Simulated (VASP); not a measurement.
# NaGa11O17 (a cell with a defect) in VASP: a series of runs, part 2 of 2

VASP 6.6.1.

**3. Single point, LDA, collinear spin**

INCAR reads:

```
SYSTEM = NaGa11O17
PREC = Accurate ; ENCUT = 520
EDIFF = 1E-6 ; ISMEAR = -1
SIGMA = 0.01 ; LREAL = .FALSE.
LASPH = .TRUE. ; NELM = 200
ALGO = Normal ; ISIF = 2
LWAVE = .FALSE. ; LCHARG = .FALSE.
ISPIN = 2 ; MAGMOM = 0 0 0 0 0 0 0.03 0 0 0 0.04 0.01 0 0.01 0 0 0.01 0.02 0.01 0.06 0.06 0.03 0.02 0 0.01 0.06 0.08 0 0
LORBIT = 11 ; NUPDOWN = 1.0
NELECT = 253.0 ; NBANDS = 150
GGA_COMPAT = .FALSE.
```

KPOINTS reads:

```
Automatic mesh
0
Gamma
  1 1 1
  0.25 0.25 0.25
```

POSCAR reads:

```
NaGa11O17
1.0
    0.0000000000      9.2496621786      0.0000000000
   -1.3977182419      0.0000000000      5.7085775531
    6.2279771498     -1.5416103631      0.0067278629
Ga O Na
11 17 1
Direct
    0.1189247501      0.6879672423      0.6872796364
    0.2192269787      0.3190144648      0.3226775247
    0.2980427426      0.2061284458      0.8201995672
    0.0284369872      0.7950122187      0.1801177664
    0.5536963922      0.3233094993      0.3193082986
    0.6424831902      0.2022661867      0.8133492849
    0.3682130672      0.7960268754      0.2035828069
    0.7786299178      0.6836232660      0.6883517085
    0.8889022034      0.3189896270      0.3150413611
    0.9709157412      0.2016190556      0.8193743035
    0.6907606392      0.7978015468      0.1900977927
    0.1738130898      0.7485749935      0.0182269413
    0.1629490291      0.2593205339      0.9992627344
    0.2575710033      0.4260286515      0.6489611685
    0.0552190335      0.5654345358      0.3449764844
    0.0518672795      0.1085749618      0.3221077212
    0.2628949668      0.9038390446      0.6678111092
    0.4994728714      0.2676192927      0.9821319272
    0.6271180907      0.4248136766      0.6466429485
    0.3901114668      0.5419182228      0.3233706383
    0.3910427264      0.1101047440      0.3291483843
    0.6287583817      0.9009210073      0.6596639519
    0.8298467460      0.7455416411      0.0151099082
    0.8360412311      0.2619591717      0.9949372042
    0.9418708548      0.4326169888      0.6520457668
    0.7255180322      0.5613087104      0.3416373197
    0.7184058229      0.1130272311      0.3111779834
    0.9465823030      0.8849823375      0.6792802670
    0.4518413648      0.6823655437      0.7033237382
```

Potentials or basis: VASP PAW LDA potentials, release 64 (Ga_d, O, Na_pv).

Started as:

```console
$ cat potpaw_LDA.64/Ga_d/POTCAR potpaw_LDA.64/O/POTCAR potpaw_LDA.64/Na_pv/POTCAR > POTCAR
$ mpirun -np 1 vasp_std > vasp.out
```

It took 3.6 min on 1 thread of Intel Xeon 8259CL, shared host; peak memory 0.34 GiB.

It converged, with:

```yaml
Free_energy: -186.0229 eV
Largest_force: 0.301 eV/Å
Net_moment: 1.00 μB per cell
Site_moments: Ga +0.00, +0.01, -0.00, +0.11, +0.16 (each value once); O +0.01, +0.00, +0.02, +0.05, +0.06, +0.07 (each value once); Na +0.00 μB
Valence_electrons_inside_the_program's_atomic_spheres: Ga 11.64, 11.61, 11.88, 11.83, 11.63, 11.89, 11.76, 11.65, 11.84, 11.74 (each value once); O 5.03, 5.05, 5.02, 5.01, 5.04, 5.00 (each value once); Na 6.11
```

Forces in eV/Å, atoms in the order of the input:
```
Ga  -0.028  0.035  0.023
Ga  -0.009  0.010  0.000
Ga  -0.007 -0.058  0.005
Ga  -0.030  0.004  0.001
Ga   0.057 -0.017  0.027
Ga  -0.002  0.064  0.031
Ga   0.126 -0.226  0.018
Ga  -0.013 -0.035  0.015
Ga  -0.031  0.007 -0.008
Ga   0.091 -0.006  0.021
Ga   0.137  0.265  0.043
O    0.075 -0.052  0.038
O   -0.073  0.007 -0.042
O   -0.067 -0.113 -0.053
O    0.055 -0.009 -0.038
O   -0.201  0.003  0.064
O    0.205 -0.171  0.054
O   -0.041 -0.004 -0.074
O   -0.063  0.119 -0.049
O   -0.060  0.011 -0.095
O   -0.191 -0.010  0.050
O    0.204  0.162  0.051
O    0.054  0.045  0.034
O   -0.063 -0.003 -0.059
O   -0.062 -0.004  0.003
O    0.071 -0.018 -0.040
O   -0.157 -0.011  0.071
O    0.208  0.006 -0.052
Na  -0.186 -0.002 -0.041
```

Caveat: the k points lie up to 1.10 Å⁻¹ apart, too coarse for converged energies, forces and pressures; the cell carries a net charge on a neutralising background, which shifts energy and pressure; the total moment is fixed, so each spin has its own Fermi level and the state may be an excited one.

**4. Single point, LDA, collinear spin**

INCAR reads:

```
SYSTEM = NaGa11O17
PREC     = Accurate       ! precision mode
ENCUT    = 520            ! plane-wave cutoff, eV
EDIFF    = 1E-6           ! SCF threshold, eV
ISMEAR   = -1             ! smearing method
SIGMA    = 0.01           ! smearing width, eV
LREAL    = .False.        ! projectors in reciprocal space
LASPH    = .True.         ! aspherical terms in the spheres
NELM     = 200            ! most SCF steps
ALGO     = Normal         ! electronic algorithm
ISIF     = 2              ! what is computed and relaxed
LWAVE    = .False.        ! write WAVECAR
LCHARG   = .False.        ! write CHGCAR
ISPIN    = 2              ! spin polarisation
MAGMOM   = 0 0 0 0 0 0 0 0 0 0 0 0.46 0.28 0.05 0.02 0.02 0.02 0 0.01 0.05 0.01 0 0.01 0.01 0.02 0 0 0 0 ! initial moments
LORBIT   = 11             ! projections on sites
NUPDOWN  = 1.0            ! fixed moment
GGA      = CA             ! functional
NELECT   = 251.0        
NBANDS   = 150            ! bands
GGA_COMPAT= .False.
```

KPOINTS is that of step 3.

POSCAR reads:

```
NaGa11O17
1.0
    0.0000000000      9.2496621786      0.0000000000
   -1.3977182419      0.0000000000      5.7085775531
    6.2279771498     -1.5416103631      0.0067278629
Ga O Na
11 17 1
Direct
    0.1083542113      0.6773032215      0.6380264761
    0.2254915656      0.3098090466      0.3152261099
    0.2949495362      0.2085585698      0.8034156501
    0.0440704037      0.8032265190      0.1434639812
    0.5440544222      0.3158605195      0.3106802477
    0.6352397708      0.2102425578      0.8153600821
    0.4125712475      0.8386496107      0.4599751164
    0.7642072275      0.6654358406      0.6857764430
    0.8830948028      0.3219430736      0.2874173949
    0.9592875972      0.1999918796      0.7810574025
    0.7814074013      0.8319385722      0.2857544842
    0.1686154640      0.7803169745     -0.0440740324
    0.1529409249      0.2140140276      0.9678671247
    0.2567678794      0.4322948123      0.6390571864
    0.0577751310      0.5694758176      0.3123803077
    0.0520141982      0.1115495258      0.3092097940
    0.2757725707      0.8988730359      0.6387303215
    0.4903920451      0.2634262376      0.9752997936
    0.6145874694      0.4225657187      0.6377181802
    0.3783600349      0.5356681816      0.2881180037
    0.3889900536      0.0878949934      0.3170859950
    0.6054332097      0.8960129472      0.6542365229
    0.8392919004      0.7547503898      0.0095753678
    0.8330057718      0.2543278767      0.9683459820
    0.9381855332      0.4440836424      0.6317606773
    0.7165363998      0.5581254837      0.3280082119
    0.7143801553      0.1186236654      0.2886416419
    0.9182288854      0.8887378535      0.6034881663
    0.4255008650      0.7175817276      0.9382625025
```

Started as:

```console
$ cat potpaw_LDA.64/Ga_d/POTCAR potpaw_LDA.64/O/POTCAR potpaw_LDA.64/Na_pv/POTCAR > POTCAR
$ mpirun -np 1 vasp_std > vasp.out
```

Wall time 4.2 min (1 thread of Intel Xeon 8259CL, shared host); peak memory 0.35 GiB.

Results (log left out):

- Free energy: -194.9791 eV
- Largest force: 0.315 eV/Å
- Net moment: 1.00 μB per cell
- Site moments: Ga -0.01, -0.00, +0.00 (each value once); O +0.41, +0.24, +0.04, +0.02, +0.00, +0.01 (each value once); Na -0.00 μB
- Valence electrons inside the program's atomic spheres: Ga 11.58, 11.53, 11.83, 11.79, 11.56, 11.77, 11.52, 11.75 (each value once); O 4.89, 4.95, 5.00, 4.98, 4.99, 5.01, 5.04, 5.02, 4.96 (each value once); Na 6.01

Forces in eV/Å, atoms in the order of the input:
```
Ga   0.181  0.068 -0.030
Ga  -0.025 -0.001 -0.021
Ga   0.054 -0.054 -0.003
Ga  -0.132  0.054 -0.015
Ga  -0.012  0.033 -0.008
Ga  -0.007  0.022  0.020
Ga   0.011 -0.040  0.047
Ga  -0.024 -0.036 -0.049
Ga  -0.001 -0.035 -0.024
Ga   0.090  0.026  0.041
Ga   0.026  0.029  0.015
O   -0.132 -0.285 -0.028
O   -0.129  0.032  0.011
O   -0.100 -0.157 -0.128
O    0.142 -0.050  0.020
O   -0.222  0.030  0.073
O   -0.032  0.061  0.056
O   -0.075  0.010 -0.060
O   -0.057  0.225 -0.093
O    0.284  0.015 -0.078
O    0.155 -0.024  0.171
O   -0.059 -0.024  0.063
O    0.130  0.131  0.038
O   -0.054 -0.054 -0.032
O   -0.080 -0.030 -0.031
O    0.165  0.155  0.023
O    0.000  0.150  0.076
O   -0.037 -0.074 -0.013
Na  -0.059 -0.176 -0.040
```

Caveat: the k points lie up to 1.10 Å⁻¹ apart, too coarse for converged energies, forces and pressures; the cell carries a net charge on a neutralising background, which shifts energy and pressure; the total moment is fixed, so each spin has its own Fermi level and the state may be an excited one.
